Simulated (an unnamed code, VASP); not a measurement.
**Cross-check of Be3N2 between VASP and the unnamed code**

Aim: how closely do two programs agree when they are given the same cell, functional and k mesh? The cell is taken from a series of runs on this material, whose earlier steps may have relaxed, scaled, displaced or heated it; both programs get it as it stands.

Program: the unnamed code. Level of theory: plane waves, with VASP 6.6.1 beside it; HSE06. Results are calculated unless marked as measured.

### 1. Starting point

It takes space group P6_3/mmc (No. 194, hexagonal). Conventional cell: a = 2.842 Å, b = 2.842 Å, c = 9.747 Å, α = 90.00°, β = 90.00°, γ = 120.00°. Be has 4 N at 1.67 to 1.81 Å nearest. Nearest to Be lie 3 N at 1.64 Å. Nearest to N lie 6 Be at 1.81 Å. N has 5 Be at 1.64 to 1.67 Å nearest. Farther neighbours and most contacts between anions are not listed.

### 2. The unnamed code: single point, HSE06

The unnamed code runs on its PAW soft_1 files.

With cell and atoms fixed, the geometry can't cause a difference; cores, projectors, grids and the points listed under the comparison can.

input.yaml

```yaml
crystal:
  lattice:
    - [2.8416792263, 0.0, 0.0]
    - [-1.4208396132, 2.4609663994, 0.0]
    - [0.0, 0.0, 9.74684101]
  atoms:
    - { symbol: Be, position: [0.33333333, 0.66666667, 0.07848597] }
    - { symbol: Be, position: [0.66666667, 0.33333333, 0.57848597] }
    - { symbol: Be, position: [0.66666667, 0.33333333, 0.92151403] }
    - { symbol: Be, position: [0.33333333, 0.66666667, 0.42151403] }
    - { symbol: Be, position: [0.0, 0.0, 0.25] }
    - { symbol: Be, position: [0.0, 0.0, 0.75] }
    - { symbol: "N", position: [0.0, 0.0, 0.0] }
    - { symbol: "N", position: [0.0, 0.0, 0.5] }
    - { symbol: "N", position: [0.33333333, 0.66666667, 0.25] }
    - { symbol: "N", position: [0.66666667, 0.33333333, 0.75] }
kpoints:
  mp_grid: { grid: [6, 6, 2] }
  band_path:
    path:
      - [0.0, 0.0, 0.0]
      - [0.5, 0.0, 0.0]
      - [0.33333333, 0.33333333, 0.0]
      - [0.0, 0.0, 0.5]
      - [0.5, 0.0, 0.5]
      - [0.33333333, 0.33333333, 0.5]
      - [0.466666666, 0.066666666, 0.0]
    npoints: 1
hamiltonian:
  xc: hse06
  pseudopotentials: { kind: paw, paw: { folder: soft_1 } }
scf:
  occupations: { method: fixed }
  n_extra_bands: 7
output:
  eigenvalues: true
```

Run with:

```bash
dft run input.yaml --threads 3 --pin off --max-ram 92160MiB --backend cuda --events-out ev --progress --plain --runs-dir out --devices 1 --max-vram 13GiB
```

Numbers of over 12 decimals in the logs are rounded to 6 here.

What it wrote:

```text
scf.n_extra_bands = 7 over 16 filled bands (N_el = 32.0): the run solves 23 bands
GPUs: using 1 of 1 available (devices: 1).
Engine: dft, x86_64-unknown-linux-gnu
Pseudopotentials: kind: paw
Pseudopotential: Be, paw, valence charge 2, recommended cutoff 420 eV (normal), soft_1/Be.paw
Pseudopotential: N, paw, valence charge 5, recommended cutoff 420 eV (normal), soft_1/N.paw
Functional definition: HSE06
  parameter a = 0.25
  parameter omega = 0.11/bohr
  exchange = pbe_x - a*pbe_x_sr(omega) + a*exact_x_sr(omega)
  correlation = pbe_c
davidson cushion auto → on  (no smearing: the cushion is to keep the highest requested band from converging to the state above it; pin scf.eigensolver.cushion to override)
device memory: the entry about to start is reckoned to put 0.7 GiB on a device that reports 60.2 GiB free (of which the cap on the GPU budget leaves the run 13.0 GiB)
GPU FFT provider: cuFFT
GPU libraries: cuBLAS 13.8.2, cuFFT 12.4.0, cuSOLVER 12.3.4
Crystal: 10 atoms, lattice volume = 68.162 Å³
Basis set: ecut = 420 eV, 1329 PW (Γ)
Bands: 23, of which v1, the nominal top of the filled ones, is band 16 counted from 1 (15 counted from 0)
Symmetry: 24 space group operations
Space group: P63/mmc (ITA 194), of the structure as read, at distance tolerance 4.1e-5 Å
k-points: 14 of 72
Non-local potential: Be, projectors of the file, l = 0: 2, l = 1: 2, l = 2: 1
Non-local potential: N, projectors of the file, l = 0: 2, l = 1: 2, l = 2: 1
PAW form: soft (Blöchl's): semilocal exchange-correlation on the pseudo side does not see the compensation charge
PAW frozen core: Be, regenerated for the run's functional, and the local potential with it (the file was generated under x = pbe(κ = 0.804, μ = 0.219515), c = pbe(β = 0.066725))
PAW frozen core: N, regenerated for the run's functional, and the local potential with it (the file was generated under x = pbe(κ = 0.804, μ = 0.219515), c = pbe(β = 0.066725))
PAW one-centre angular grid: Be, 110 points (default); XC on 64 Gauss nodes
PAW one-centre angular grid: N, 110 points (default); XC on 64 Gauss nodes
Initial density: superposition of atomic densities (chi_scale 0.1, normalization cell, long waves kept (reshape's long-wave potential 0.01 eV rms))
Initial wavefunctions: pseudopotential atomic-orbital guess
GPU buffer pool allocated for 28800 grid points (all kernels)
GPU transforms: local potential and band sums: pruned to the plane-wave sphere, on 20×20×72
Functional: x = pbe(κ = 0.804, μ = 0.219515), c = pbe(β = 0.066725), warm-up for x = pbe(κ = 0.804, μ = 0.219515) + 0.25 (exact − pbe) at short range (hse, ω = 0.207870 Å⁻¹), c = pbe(β = 0.066725); HSE06 as pw.x's `hse` composes it (authors' and Libxc's form: `xc: wpbeh`)
SCF iter   1: F=—  HF=-2106.515086 eV  |F-HF|=—  |Δ(HF+E_count)|=         —  Δρ=1.25e-1  dr2=1.21e1  ethr=1.00e-1  ⟨swp⟩=5.9  Hψ=1235  notcnv=0
preconditioner: auto → none  [insulator: Δε(μ)=4.798 eV  Ē_g=14.994 eV  n_scr=6 (ndim 8)  ℏωp=25.4 eV  f_vac=0.000]
SCF iter   2: F=—  HF=-2103.221086 eV  |F-HF|=—  |Δ(HF+E_count)|=    3.29e0  Δρ=6.19e-2  dr2=1.48e0  ethr=3.77e-2  ⟨swp⟩=3.2  Hψ=930  notcnv=0
SCF iter   3: F=—  HF=-2102.860666 eV  |F-HF|=—  |Δ(HF+E_count)|=   3.60e-1  Δρ=2.18e-2  dr2=1.84e-1  ethr=4.61e-3  ⟨swp⟩=3.1  Hψ=844  notcnv=0  defer=1
SCF iter   4: F=—  HF=-2102.889587 eV  |F-HF|=—  |Δ(HF+E_count)|=   2.89e-2  Δρ=1.14e-2  dr2=1.03e-1  ethr=5.75e-4  ⟨swp⟩=3.6  Hψ=892  notcnv=0  defer=1
iter 5 solved again at ethr=6.27e-6 eV; its pass at ethr=3.20e-4 eV (dr2=2.01e-3 eV) is discarded
SCF iter   5: F=—  HF=-2102.862289 eV  |F-HF|=—  |Δ(HF+E_count)|=   2.73e-2  Δρ=1.94e-3  dr2=1.94e-3  ethr=6.27e-6  ⟨swp⟩=4.4  Hψ=1721  notcnv=0  defer=4
SCF iter   6: F=-2102.861644 eV  HF=-2102.861733 eV  |F-HF|=8.86e-5  |Δ(HF+E_count)|=   5.56e-4  Δρ=6.01e-4  dr2=1.50e-4  ethr=6.07e-6  ⟨swp⟩=3.7  Hψ=947  notcnv=0  defer=1
SCF 1 stopped early in 6 iterations: F = -2102.861644 eV  dr2 = 1.50e-4
  greatest PAW one-centre occupation: 0.790 electrons in one spin orbital (limit 2), on the N atom at site 8 (counted from 0), in its partial waves of l = 0
device memory: the entry about to start is reckoned to put 1.3 GiB on a device that reports 58.1 GiB free (of which the cap on the GPU budget leaves the run 13.0 GiB)
GPU FFT provider: cuFFT
GPU libraries: cuBLAS 13.8.2, cuFFT 12.4.0, cuSOLVER 12.3.4
Initial density: handed on by an earlier stage of this run
Initial wavefunctions: those handed on with the density
GPU buffer pool allocated for 28800 grid points (all kernels)
GPU transforms: local potential and band sums: pruned to the plane-wave sphere, on 20×20×72
Functional: x = pbe(κ = 0.804, μ = 0.219515) + 0.25 (exact − pbe) at short range (hse, ω = 0.207870 Å⁻¹), c = pbe(β = 0.066725); HSE06 as pw.x's `hse` composes it (authors' and Libxc's form: `xc: wpbeh`)
Exchange kernel: α = 0.2500, screened, ω = 0.2079 Å⁻¹, Wigner–Seitz truncation, v(0) = 1039.4889 eV·Å³, q-mesh 6×6×2, nearest image of the exchange supercell L = 17.05 Å, pair-density grid 15×15×48, without the augmentation charges, whose exchange is taken in its separable form by FFT convolution over the k-point mesh (sized by the pseudopotential files, 18×18×72 at the most), smooth part of the exact exchange by density-matrix convolution in up to 1.41 GiB of GPU memory as planned if the GPU has room (build and FFT work areas not counted)
Frozen-core exchange: fock
SCF iter   1: F=—  HF=-2103.764499 eV  |F-HF|=—  |Δ(HF+E_count)|=         —  Δρ=6.96e-3  dr2=1.46e-2  ethr=4.69e-6  ⟨swp⟩=7.5  Hψ=1689  notcnv=0
preconditioner: auto → none  [insulator: Δε(μ)=4.595 eV  Ē_g=16.193 eV  n_scr=6 (ndim 8)  ℏωp=25.4 eV  f_vac=0.000]
SCF iter   2: F=—  HF=-2103.760247 eV  |F-HF|=—  |Δ(HF+E_count)|=   4.25e-3  Δρ=3.63e-3  dr2=4.98e-3  ethr=4.69e-6  ⟨swp⟩=3.1  Hψ=1027  notcnv=0
SCF iter   3: F=—  HF=-2103.758380 eV  |F-HF|=—  |Δ(HF+E_count)|=   1.87e-3  Δρ=3.22e-4  dr2=7.76e-4  ethr=4.69e-6  ⟨swp⟩=3.3  Hψ=1032  notcnv=0
SCF iter   4: F=—  HF=-2103.767457 eV  |F-HF|=—  |Δ(HF+E_count)|=   9.08e-3  Δρ=5.94e-4  dr2=2.27e-4  ethr=8.56e-8  ⟨swp⟩=6.8  Hψ=1488  notcnv=0  defer=5
SCF iter   5: F=-2103.767385 eV  HF=-2103.767385 eV  |F-HF|=3.59e-7  |Δ(HF+E_count)|=   7.21e-5  Δρ=3.23e-5  dr2=9.16e-6  ethr=8.56e-8  ⟨swp⟩=3.5  Hψ=1046  notcnv=0
SCF 2 stopped early in 5 iterations: F = -2103.767385 eV  dr2 = 9.16e-6
  greatest PAW one-centre occupation: 0.792 electrons in one spin orbital (limit 2), on the N atom at site 9 (counted from 0), in its partial waves of l = 0
hybrid outer 1: dexx = +9.739e-3 eV, tail = 2.91e-5 eV
GPU FFT provider: cuFFT
GPU libraries: cuBLAS 13.8.2, cuFFT 12.4.0, cuSOLVER 12.3.4
GPU buffer pool allocated for 28800 grid points (all kernels)
GPU transforms: local potential and band sums: pruned to the plane-wave sphere, on 20×20×72
Exchange kernel: α = 0.2500, screened, ω = 0.2079 Å⁻¹, Wigner–Seitz truncation, v(0) = 1039.4889 eV·Å³, q-mesh 6×6×2, nearest image of the exchange supercell L = 17.05 Å, pair-density grid 15×15×48, without the augmentation charges, whose exchange is taken in its separable form by FFT convolution over the k-point mesh (sized by the pseudopotential files, 18×18×72 at the most), smooth part of the exact exchange by density-matrix convolution in up to 1.41 GiB of GPU memory as planned if the GPU has room (build and FFT work areas not counted)
Frozen-core exchange: fock
SCF iter   1: F=—  HF=-2103.767400 eV  |F-HF|=—  |Δ(HF+E_count)|=         —  Δρ=6.22e-5  dr2=2.34e-6  ethr=4.55e-7  ⟨swp⟩=3.6  Hψ=767  notcnv=0
preconditioner: auto → none  [insulator: Δε(μ)=4.627 eV  Ē_g=16.200 eV  n_scr=6 (ndim 8)  ℏωp=25.4 eV  f_vac=0.000]
iter 2 solved again at ethr=4.41e-11 eV; its pass at ethr=6.72e-9 eV (dr2=1.41e-8 eV) is discarded
SCF iter   2: F=-2103.767399 eV  HF=-2103.767399 eV  |F-HF|=1.05e-8  |Δ(HF+E_count)|=   5.41e-7  Δρ=8.17e-6  dr2=7.44e-8  ethr=4.41e-11  ⟨swp⟩=4.5  Hψ=1970  notcnv=0
SCF 3 converged in 2 iterations: F = -2103.767399 eV  dr2 = 7.44e-8
  greatest PAW one-centre occupation: 0.792 electrons in one spin orbital (limit 2), on the N atom at site 8 (counted from 0), in its partial waves of l = 0
hybrid outer 2: dexx = +5.826e-7 eV, tail = 1.55e-7 eV, Δε = 1.52e-3 eV (about 1.43e-4 eV left of the loop's levels)
device memory: the entry about to start is reckoned to put 0.4 GiB on a device that reports 49.6 GiB free (of which the cap on the GPU budget leaves the run 13.0 GiB)
NSCF: frozen V_eff on 7 k-points
hybrid SCF converged: 2 outer / 7 inner (+6 warm-up), last move |dexx| = 5.83e-7 eV, tail = 1.55e-7 eV
Stability not checked: this state was not tested for a lower state beside it, because the functional holds exact exchange (a hybrid, or Hartree-Fock), whose exchange loop this test does not read (fock_operator; see scf.lower_state_search)
Free energy (F): -2103.767400 eV
Frozen-core exchange: fock
Harris-Foulkes:  -2103.767400 eV  (|F-HF|=1.05e-8)
Internal energy: -2103.767400 eV  (E = F + TS)
E sigma→0 (E₀):  -2103.767400 eV
Fermi energy:    7.040958 eV
--- Per-component energies (eV) ---
  E_band       = 10.734068
  E_kinetic    = 658.675462
  E_local      = -760.075042  (includes V_loc(G=0)·N_el)
  E_nonlocal   = 158.752981
  E_hartree    = 262.235630
  E_xc         = -296.458699
  E_vxc        = -347.651034  (∫ρ·V_xc dr)
  E_exx        = -73.052748  (= α·E_x^exact, valence–valence)
  E_paw        = -863.681237  (= ΣΔE_a)
  E_vpaw       = -77.340034  (= ΣTr[D̂ρ^β])
  E_aug_tail   = 0.003513  (compensation charges beyond the density's cutoff)
  E_ewald      = -1190.027271
  E_core_change = -0.139989  (= ΣΔE_core)
  E_smearing   = -0.000000  (= −TS)
  E_closure    = -0.000000  (closes the sum)
  Σ components = -2103.767400   (vs F -2103.767400, Δ=4.55e-13)
--- Band table (eV; the first three rows and the last of 14) ---
  k-point 0: bands = [... 12 lower, 6.4580, 6.6793, 7.0410, 7.0410, 14.6884, 15.7615, 16.3548, 17.0871, ... 3 higher]
  k-point 1: bands = [... 12 lower, 6.8325, 6.8325, 6.8325, 6.8325, 15.4121, 15.4121, 16.6966, 16.6966, ... 3 higher]
  k-point 2: bands = [... 12 lower, 5.8270, 5.9137, 6.4730, 6.6528, 15.5291, 15.7157, 16.3344, 16.7912, ... 3 higher]
  k-point 13: bands = [... 12 lower, 3.8421, 3.8421, 5.2969, 5.2969, 14.4601, 14.4601, 15.3169, 15.3169, ... 3 higher]
```

Run time: 25 s. Hardware: 1 × NVIDIA H100 80GB HBM3 (shared by up to 6 runs) with 3 threads of AMD EPYC 7R13 (Zen 3), shared host; peak memory 1.3 GiB.

The column dr2 measures how far the density is from self-consistency, as an energy; F and HF (Harris–Foulkes) agree once it is small.

(Part 1 of 2 ends here.)

[Lines on the potential files, build, host, timing and source positions are cut from VASP's logs without a mark.]

[Logs are printed without paths, hosts, clocks, repeated set-up lines and the standing remarks that a program may print on its own settings, such as how far it seeks lower states.]

[Hosts, paths, dates, database ids (printed as entryN), source tags and the programs' standing remarks are cut or masked in the printed files.]

[VASP runs that did not converge can be left out without a line of their own.]
